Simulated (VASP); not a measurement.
A run of VASP 6.6.1:

The input INCAR:

```
SYSTEM = CrBr2
PREC = Accurate
ENCUT = 520
EDIFF = 1E-6
ISMEAR = -1
SIGMA = 0.05
LREAL = .FALSE.
LASPH = .TRUE.
NELM = 120
ALGO = Normal
ISIF = 2
LWAVE = .FALSE.
LCHARG = .FALSE.
ISPIN = 2
MAGMOM = 0 0 3
LORBIT = 11
LMAXMIX = 4
GGA = PS
NBANDS = 24
```

File KPOINTS:

```
regular mesh
0
G
  8 8 4
  0 0 0
```

File POSCAR:

```
CrBr2
1.0
    3.7446690000     -1.8310550000      0.0000000000
    3.7446690000      1.8310550000      0.0000000000
   -0.7268470000      0.0000000000      6.4659460000
Br Cr
2 1
Direct
    0.3542260000      0.3542260000      0.7667720000
    0.6457740000      0.6457740000      0.2332280000
    0.0000000000      0.0000000000      0.0000000000
```

File KPOINTS_OPT:

```
path GYFLI,I1ZF1,YX1,XGN,MG
15
line-mode
reciprocal
 0.0000000000  0.0000000000  0.0000000000  G
 0.5000000000  0.5000000000 -1.0000000000  Y

 0.5000000000  0.5000000000 -1.0000000000  Y
 0.2559346213  0.2559346213 -1.3555755693  F

 0.2559346213  0.2559346213 -1.3555755693  F
 0.5000000000  0.5000000000 -0.5000000000  L

 0.5000000000  0.5000000000 -0.5000000000  L
 0.6972530148  0.3027469852 -0.5000000000  I

 0.3027469852 -0.3027469852  0.5000000000  I1
 0.0000000000  0.0000000000  0.5000000000  Z

 0.0000000000  0.0000000000  0.5000000000  Z
 0.7440653787  0.7440653787  0.3555755693  F1

 0.5000000000  0.5000000000 -1.0000000000  Y
 0.6248424556  0.3751575444 -1.0000000000  X1

 0.3751575444 -0.3751575444  0.0000000000  X
 0.0000000000  0.0000000000  0.0000000000  G

 0.0000000000  0.0000000000  0.0000000000  G
 0.5000000000  0.0000000000 -0.5000000000  N

 0.5000000000  0.0000000000  0.0000000000  M
 0.0000000000  0.0000000000  0.0000000000  G
```

Potentials or basis: VASP PAW PBE potentials, release 64 (Br, Cr_pv).

The run is started by

```sh
$ cat potpaw_PBE.64/Br/POTCAR potpaw_PBE.64/Cr_pv/POTCAR > POTCAR
$ mpirun -np 1 vasp_std > vasp.out
```

Hardware: 1 thread of Intel(R) Xeon(R) 6975P-C (Granite Rapids), on a shared host.

Question: Estimate the wall time of this run.

Answer: Run time: 4.3 min on 1 thread of Intel(R) Xeon(R) 6975P-C (Granite Rapids) (shared host), peak memory 0.55 GiB. Counts: scf iterations 32, k points 78.
